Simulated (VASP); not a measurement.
# LaS2 under strain

How does the pressure of LaS2 answer to a change of volume? The bands are shown for each cell. All runs use r2SCAN. Left out of this account: 1 further run (fields: a reference on another mesh). The start is a computed cell from the Materials Project.

Calculated with VASP 6.6.1; r2SCAN; plane waves and PAW (La, S).

## Step 1: Set-up

The structure is tetragonal, space group P4/nmm (No. 129). Conventional cell: a = 4.046 Å, b = 4.046 Å, c = 8.318 Å, α = 90.00°, β = 90.00°, γ = 90.00°. La has 9 S at 2.95 to 3.06 Å nearest. Nearest to S lie 5 La at 2.95 to 3.00 Å. Nearest to S lie 4 S at 2.86 Å and 4 La at 3.06 Å. Farther neighbours and most contacts between anions are not listed.

As a file:

```cif
data_structure
_symmetry_space_group_name_H-M 'P4/nmm:1'
_symmetry_Int_Tables_number 129
_cell_length_a 4.0463
_cell_length_b 4.0463
_cell_length_c 8.3177
_cell_angle_alpha 90.000
_cell_angle_beta 90.000
_cell_angle_gamma 90.000
_cell_volume 136.18
loop_
_atom_site_label
_atom_site_type_symbol
_atom_site_symmetry_multiplicity
_atom_site_Wyckoff_symbol
_atom_site_fract_x
_atom_site_fract_y
_atom_site_fract_z
_atom_site_occupancy
La1 La 2 c 0.00000 0.50000 0.72423 1
S1 S 2 c 0.00000 0.50000 0.36397 1
S2 S 2 a 0.00000 0.00000 0.00000 1
```

## Step 2: Bands, cell as listed

The mesh alone shows little of the dispersion and can miss band extrema, so KPOINTS_OPT adds a path through the symmetry points after the self-consistent cycle. r2SCAN adds the kinetic-energy density, costs more than a GGA and is run with LASPH.

File INCAR:

```
SYSTEM = LaS2
PREC = Accurate
ENCUT = 400
EDIFF = 1E-06
NELM = 100
ISMEAR = -1
SIGMA = 0.05
LREAL = .FALSE.
ALGO = Normal
METAGGA = R2SCAN
LASPH = .TRUE.
NBANDS = 39
LORBIT = 11
LWAVE = .FALSE.
LCHARG = .FALSE.
KPAR = 4
```

File POSCAR:

```
LaS2
1.0
    4.0463430000      0.0000000000      0.0000000000
    0.0000000000      4.0463430000      0.0000000000
    0.0000000000      0.0000000000      8.3176780000
La S
2 4
Direct
    0.0000000000      0.5000000000      0.7242330000
    0.5000000000      0.0000000000      0.2757670000
    0.0000000000      0.5000000000      0.3639720000
    0.5000000000      0.0000000000      0.6360280000
    0.0000000000      0.0000000000      0.0000000000
    0.5000000000      0.5000000000      0.0000000000
```

File KPOINTS:

```
Automatic mesh
0
Gamma
8 8 4
0 0 0
```

File KPOINTS_OPT:

```
Line mode
16
Line-mode
Reciprocal
  0.00000000   0.00000000   0.00000000 GAMMA
  0.00000000   0.50000000   0.00000000 X

  0.00000000   0.50000000   0.00000000 X
  0.50000000   0.50000000   0.00000000 M

  0.50000000   0.50000000   0.00000000 M
  0.00000000   0.00000000   0.00000000 GAMMA

  0.00000000   0.00000000   0.00000000 GAMMA
  0.00000000   0.00000000   0.50000000 Z

  0.00000000   0.00000000   0.50000000 Z
  0.00000000   0.50000000   0.50000000 R

  0.00000000   0.50000000   0.50000000 R
  0.50000000   0.50000000   0.50000000 A

  0.50000000   0.50000000   0.50000000 A
  0.00000000   0.00000000   0.50000000 Z

  0.00000000   0.50000000   0.00000000 X
  0.00000000   0.50000000   0.50000000 R

  0.50000000   0.50000000   0.00000000 M
  0.50000000   0.50000000   0.50000000 A
```

The projector-augmented-wave data sets are La and S (PBE family, release 64).

Launch:

```sh
> mpirun -np 4 vasp_std
```

The log of the run:

```text
[banner, memory and clock lines left out]
running    4 mpi-ranks, on    1 nodes
 distrk:  each k-point on    1 cores,    4 groups
 distr:  one band on    1 cores,    1 groups

 POSCAR found type information on POSCAR LaS
 POSCAR found :  2 types and       6 ions
|                                                                             |
|               ----> ADVICE to this user running VASP <----                  |
|                                                                             |
|     You enforced a specific xc type in the INCAR file but a different       |
|     [... a line on the potential file left out ...]
|     I HOPE YOU KNOW WHAT YOU ARE DOING!                                     |
|                                                                             |

 LDA part: xc-table for (None), standard interpolation
 POSCAR, INCAR and KPOINTS ok, starting setup
 FFT: planning ... GRIDC
 FFT: planning ... GRID_SOFT
 FFT: planning ... GRID
 WAVECAR not read
 entering main loop
       N       E                     dE             d eps       ncg     rms          rms(c)
DAV:   1     0.374992775425E+03    0.37499E+03   -0.14364E+04  3558   0.129E+03
DAV:   2    -0.246433290671E+02   -0.39964E+03   -0.35197E+03  3951   0.274E+02
DAV:   3    -0.107470203675E+03   -0.82827E+02   -0.76094E+02  4722   0.134E+02
DAV:   4    -0.115089913144E+03   -0.76197E+01   -0.74496E+01  6659   0.420E+01
DAV:   5    -0.115571123708E+03   -0.48121E+00   -0.48022E+00  6492   0.950E+00    0.104E+01
DAV:   6    -0.103693258796E+03    0.11878E+02   -0.32256E+00  5734   0.923E+00    0.742E+00
DAV:   7    -0.103835326086E+03   -0.14207E+00   -0.28508E+00  6116   0.646E+00    0.280E+00
DAV:   8    -0.103757084156E+03    0.78242E-01   -0.44691E-01  6012   0.356E+00    0.222E+00
DAV:   9    -0.103766183966E+03   -0.90998E-02   -0.64904E-02  6460   0.113E+00    0.460E-01
DAV:  10    -0.103765548019E+03    0.63595E-03   -0.58550E-03  6365   0.324E-01    0.219E-01
DAV:  11    -0.103766264259E+03   -0.71624E-03   -0.27821E-03  6492   0.214E-01    0.938E-02
DAV:  12    -0.103766714812E+03   -0.45055E-03   -0.19726E-03  6596   0.197E-01    0.726E-02
DAV:  13    -0.103766634992E+03    0.79819E-04   -0.10062E-03  6254   0.206E-01    0.390E-02
DAV:  14    -0.103766646899E+03   -0.11906E-04   -0.10147E-04  6997   0.317E-02    0.422E-03
DAV:  15    -0.103766647969E+03   -0.10703E-05   -0.34787E-06  4964   0.931E-03    0.257E-03
DAV:  16    -0.103766647845E+03    0.12433E-06   -0.38170E-07  3690   0.568E-03
   1 F= -.10376665E+03 E0= -.10376220E+03  d E =-.889733E-02
 Start KPOINTS_OPT (optional k-point list driver)
k-point batch [1-45\144]
       N       E                     dE             ncg
DAV:   1     0.146611544846E+05   -0.24556E+05     3558
DAV:   2    -0.361836372229E+04   -0.18280E+05     3955
DAV:   3    -0.727486103418E+04   -0.36565E+04     4671
DAV:   4    -0.762248352205E+04   -0.34762E+03     6593
DAV:   5    -0.764157534670E+04   -0.19092E+02     6508
DAV:   6    -0.764363591256E+04   -0.20606E+01     6663
DAV:   7    -0.764373638077E+04   -0.10047E+00     6588
DAV:   8    -0.764374520629E+04   -0.88255E-02     6621
DAV:   9    -0.764374570361E+04   -0.49732E-03     6364
DAV:  10    -0.764374575238E+04   -0.48772E-04     5629
DAV:  11    -0.764374575495E+04   -0.25693E-05     4060
DAV:  12    -0.764374575530E+04   -0.34470E-06     3492
[...]
k-point batch [136-144\144]
       N       E                     dE             ncg
DAV:   1     0.380544229084E+05   -0.98281E+04      702
DAV:   2     0.345362250417E+05   -0.35182E+04      817
DAV:   3     0.338508685087E+05   -0.68536E+03      928
DAV:   4     0.337820376971E+05   -0.68831E+02     1309
DAV:   5     0.337782476501E+05   -0.37900E+01     1348
DAV:   6     0.337779368487E+05   -0.31080E+00     1332
DAV:   7     0.337779214865E+05   -0.15362E-01     1340
DAV:   8     0.337779201567E+05   -0.13298E-02     1316
DAV:   9     0.337779200836E+05   -0.73117E-04     1292
DAV:  10     0.337779200771E+05   -0.64945E-05     1180
DAV:  11     0.337779200767E+05   -0.38056E-06      948
```

It took 5.2 min on 4 MPI ranks of Intel Xeon 6975P-C (Granite Rapids), shared host; peak memory 1.4 GiB.

Lines that name or quote the potential files are left out of all logs, and their timing lines are given in words.

Parts of OUTCAR (step 2):

```text
ion  position               nearest neighbor table
   1  0.000  0.500  0.724-   4 2.95   4 2.95   4 2.95   4 2.95   3 3.00   5 3.06   6 3.06   6 3.06
                             5 3.06
   2  0.500  0.000  0.276-   3 2.95   3 2.95   3 2.95   3 2.95   4 3.00   6 3.06   6 3.06   5 3.06
                             5 3.06
   3  0.000  0.500  0.364-   2 2.95   2 2.95   2 2.95   2 2.95   1 3.00
   4  0.500  0.000  0.636-   1 2.95   1 2.95   1 2.95   1 2.95   2 3.00
   5  0.000  0.000  0.000-   1 3.06   2 3.06   1 3.06   2 3.06
   6  0.500  0.500  0.000-   1 3.06   2 3.06   2 3.06   1 3.06

  LATTYP: Found a simple tetragonal cell.
 ALAT       =     4.0463430000
 C/A-ratio  =     2.0556037884

 Subroutine GETGRP returns: Found 16 space group operations
 (whereof  8 operations were pure point group operations)

The static configuration has the point symmetry D_2d.
 The point group associated with its full space group is D_4h.

 Found     45 irreducible k-points:

   k-points           NKPTS =     45   k-points in BZ     NKDIM =     45   number of bands    NBANDS=     39

   dimension x,y,z NGX =    28 NGY =   28 NGZ =   54
   dimension x,y,z NGXF=    56 NGYF=   56 NGZF=  108

   ENCUT  =  400.0 eV  29.40 Ry    5.42 a.u.   6.60  6.60 13.56*2*pi/ulx,y,z

   NELECT =      46.0000    total number of electrons

 k-points in reciprocal lattice and weights: Automatic mesh
   0.00000000  0.00000000  0.00000000       0.004
   0.12500000  0.00000000  0.00000000       0.016
   0.25000000  0.00000000  0.00000000       0.016
   0.37500000  0.00000000  0.00000000       0.016
   0.50000000  0.00000000  0.00000000       0.008
   0.12500000  0.12500000  0.00000000       0.016
   0.25000000  0.12500000  0.00000000       0.031
   0.37500000  0.12500000  0.00000000       0.031
   0.50000000  0.12500000  0.00000000       0.016
[...]
0.50000000  0.37500000  0.50000000       0.016
   0.50000000  0.50000000  0.50000000       0.004

 average (electrostatic) potential at core
       1-102.2923       2-102.2923       3 -86.4031       4 -86.4031       5 -87.6362
       6 -87.6362

 E-fermi :   7.0413

 k-point     1 :       0.0000    0.0000    0.0000
  band No.  band energies     occupation
    ...
     18       4.7446      2.00000
     19       4.7446      2.00000
     20       5.5972      2.00000
     21       5.5972      2.00000
     22       6.4334      1.99999
     23       7.5688      0.00005
     24       7.8903      0.00000
     25       7.8903      0.00000
     26       9.2326      0.00000
     27       9.7412      0.00000
    ...

 k-point     2 :       0.1250    0.0000    0.0000
  band No.  band energies     occupation
    ...
     18       4.6194      2.00000
     19       4.6258      2.00000
     20       5.3263      2.00000
     21       5.3291      2.00000
     22       6.3746      2.00000
     23       7.4852      0.00028
     24       7.5559      0.00007
     25       7.9485      0.00000
     26       9.2532      0.00000
     27       9.7324      0.00000
    ...

 k-point     3 :       0.2500    0.0000    0.0000
  band No.  band energies     occupation
    ...
     20       4.7681      2.00000
     21       4.9980      2.00000
     22       6.1425      2.00000
     23       6.5698      1.99984
     24       6.7426      1.99492
     25       8.8339      0.00000
     26       9.4068      0.00000
     27       9.7195      0.00000
     28      10.0241      0.00000
     29      10.0451      0.00000
    ...

  Total        0.0734206      0.0734206      0.0003459      0.0000000      0.0000000      0.0000000
  in kB        0.8637758      0.8637758      0.0040694      0.0000000      0.0000000      0.0000000
  external PRESSURE =       0.5772070 kB  Pullay stress =       0.0000000 kB

  energy-cutoff  :      400.00
  volume of cell :      136.18
      direct lattice vectors                 reciprocal lattice vectors
     4.046343000  0.000000000  0.000000000     0.247136736  0.000000000  0.000000000
     0.000000000  4.046343000  0.000000000     0.000000000  0.247136736  0.000000000
     0.000000000  0.000000000  8.317678000     0.000000000  0.000000000  0.120225861

 POSITION                                       TOTAL-FORCE (eV/Angst)
 -----------------------------------------------------------------------------------
      0.00000      2.02317      6.02394         0.000000      0.000000      0.035242
      2.02317      0.00000      2.29374        -0.000000      0.000000     -0.035242
      0.00000      2.02317      3.02740        -0.000000      0.000000      0.061884
      2.02317      0.00000      5.29028         0.000000      0.000000     -0.061884
      0.00000      0.00000      0.00000        -0.000000     -0.000000      0.000000
      2.02317      2.02317      0.00000        -0.000000      0.000000      0.000000
 -----------------------------------------------------------------------------------
    total drift:                               -0.000000      0.000000      0.000000

  FREE ENERGIE OF THE ION-ELECTRON SYSTEM (eV)
  ---------------------------------------------------
  free  energy   TOTEN  =      -103.7666478448 eV

  energy  without entropy=     -103.7577505138  energy(sigma->0) =     -103.76219918

 total charge
# of ion       s       p       d       f       tot
--------------------------------------------------
    1        1.985   5.704   0.571   0.164   8.425
    2        1.985   5.704   0.571   0.164   8.425
    3        1.314   2.483   0.000   0.000   3.798
    4        1.314   2.483   0.000   0.000   3.798
    5        1.371   2.259   0.000   0.000   3.630
    6        1.371   2.259   0.000   0.000   3.630
--------------------------------------------------
tot          9.341  20.894   1.143   0.327  31.706

[... 3 further parts left out ...]
```

Spin-orbit coupling is off here; with elements this heavy it splits and shifts levels by tenths of an eV or more. The PAW data sets were made with PBE, which is usual practice but a small mismatch for other functionals.

This step gave:

- SCF cycles: 16
- electrons: 46
- bands: 39
- irreducible k-points: 45
- symmetry operations: 16
- free energy (TOTEN): -103.7666 eV
- energy at zero smearing: -103.7622 eV
- Fermi energy: 7.041 eV
- pressure: 0.05772 GPa
- metallic: yes

The electronic bands at the labelled points (eV, zero at the Fermi level; # counts the bands kept):

```csv
point,#7,#8,#9,#10,#11,#12,#13,#14
Γ,-2.30,-1.44,-1.44,-0.61,0.53,0.85,0.85,2.19
0.47 of the way,-2.55,-2.20,-2.01,-0.86,-0.34,-0.17,1.66,2.33
X,-2.42,-2.42,-2.23,-2.23,-1.83,-1.83,2.79,2.79
0.53 of the way,-2.35,-2.35,-1.85,-1.85,0.53,0.53,2.65,2.65
M,-2.51,-2.51,-1.68,-1.68,1.79,1.79,2.70,2.70
0.47 of the way,-2.59,-2.52,-1.70,-1.34,-1.34,1.36,2.55,2.77
Γ,-2.30,-1.44,-1.44,-0.61,0.53,0.85,0.85,2.19
0.47 of the way,-2.33,-1.42,-1.42,-1.01,0.71,0.86,0.86,1.94
Z,-2.37,-1.65,-1.39,-1.39,0.86,0.86,1.12,1.46
0.53 of the way,-2.62,-2.24,-2.04,-1.55,-0.56,-0.28,2.04,2.25
R,-2.37,-2.37,-2.27,-2.27,-1.33,-1.33,2.80,2.80
0.47 of the way,-2.28,-2.28,-1.83,-1.83,0.22,0.22,2.73,2.73
A,-2.06,-2.06,-1.68,-1.68,1.79,1.79,2.80,2.80
0.47 of the way,-2.73,-2.07,-1.84,-1.69,-1.28,1.32,2.65,2.77
Z,-2.37,-1.65,-1.39,-1.39,0.86,0.86,1.12,1.46
jump to X,-2.42,-2.42,-2.23,-2.23,-1.83,-1.83,2.79,2.79
0.47 of the way,-2.35,-2.35,-2.30,-2.30,-1.56,-1.56,2.79,2.79
R,-2.37,-2.37,-2.27,-2.27,-1.33,-1.33,2.80,2.80
jump to M,-2.51,-2.51,-1.68,-1.68,1.79,1.79,2.70,2.70
0.53 of the way,-2.26,-2.26,-1.68,-1.68,1.79,1.79,2.75,2.75
A,-2.06,-2.06,-1.68,-1.68,1.79,1.79,2.80,2.80
```

Of the projections kept (La, S), the largest for each band there; the rest of the weight can lie on other orbitals:

```csv
point,#7,#8,#9,#10,#11,#12,#13,#14
Γ,S 0.82,S 0.83,S 0.83,S 0.93,La 0.96,S 0.89,S 0.89,La 0.88
X,S 0.87,S 0.87,S 0.92,S 0.92,S 0.86,S 0.86,La 0.98,La 0.98
M,S 0.81,S 0.81,S 0.83,S 0.83,S 0.85,S 0.85,La 0.98,La 0.98
Γ,S 0.82,S 0.83,S 0.83,S 0.93,La 0.96,S 0.89,S 0.89,La 0.88
Z,S 0.81,S 0.90,S 0.84,S 0.84,S 0.89,S 0.89,La 0.95,La 0.82
R,S 0.84,S 0.84,S 0.88,S 0.88,S 0.88,S 0.88,La 1.00,La 1.00
```

Force by atom:

```csv
atom,x (eV/Å),y (eV/Å),z (eV/Å),size
La1,0.0000,0.0000,0.0352,0.0352
La2,0.0000,0.0000,-0.0352,0.0352
S3,0.0000,0.0000,0.0619,0.0619
S4,0.0000,0.0000,-0.0619,0.0619
S5,0.0000,0.0000,0.0000,0.0000
S6,0.0000,0.0000,0.0000,0.0000
```

There is no gap at this level.

(Continued in part 2 of 5.)

[Lines on the potential files, build, host, timing and source positions are cut from VASP's logs without a mark.]

[Logs are printed without paths, hosts, clocks, repeated set-up lines and the standing remarks that a program may print on its own settings, such as how far it seeks lower states.]

[Hosts, paths, dates, database ids (printed as entryN), source tags and the programs' standing remarks are cut or masked in the printed files.]

[A measured line is paired with the nearest computed mode of its activity, which favours agreement.]

[In band tables of VASP the shares of atoms and orbitals are scaled to a sum of 1 inside the atoms' spheres.]
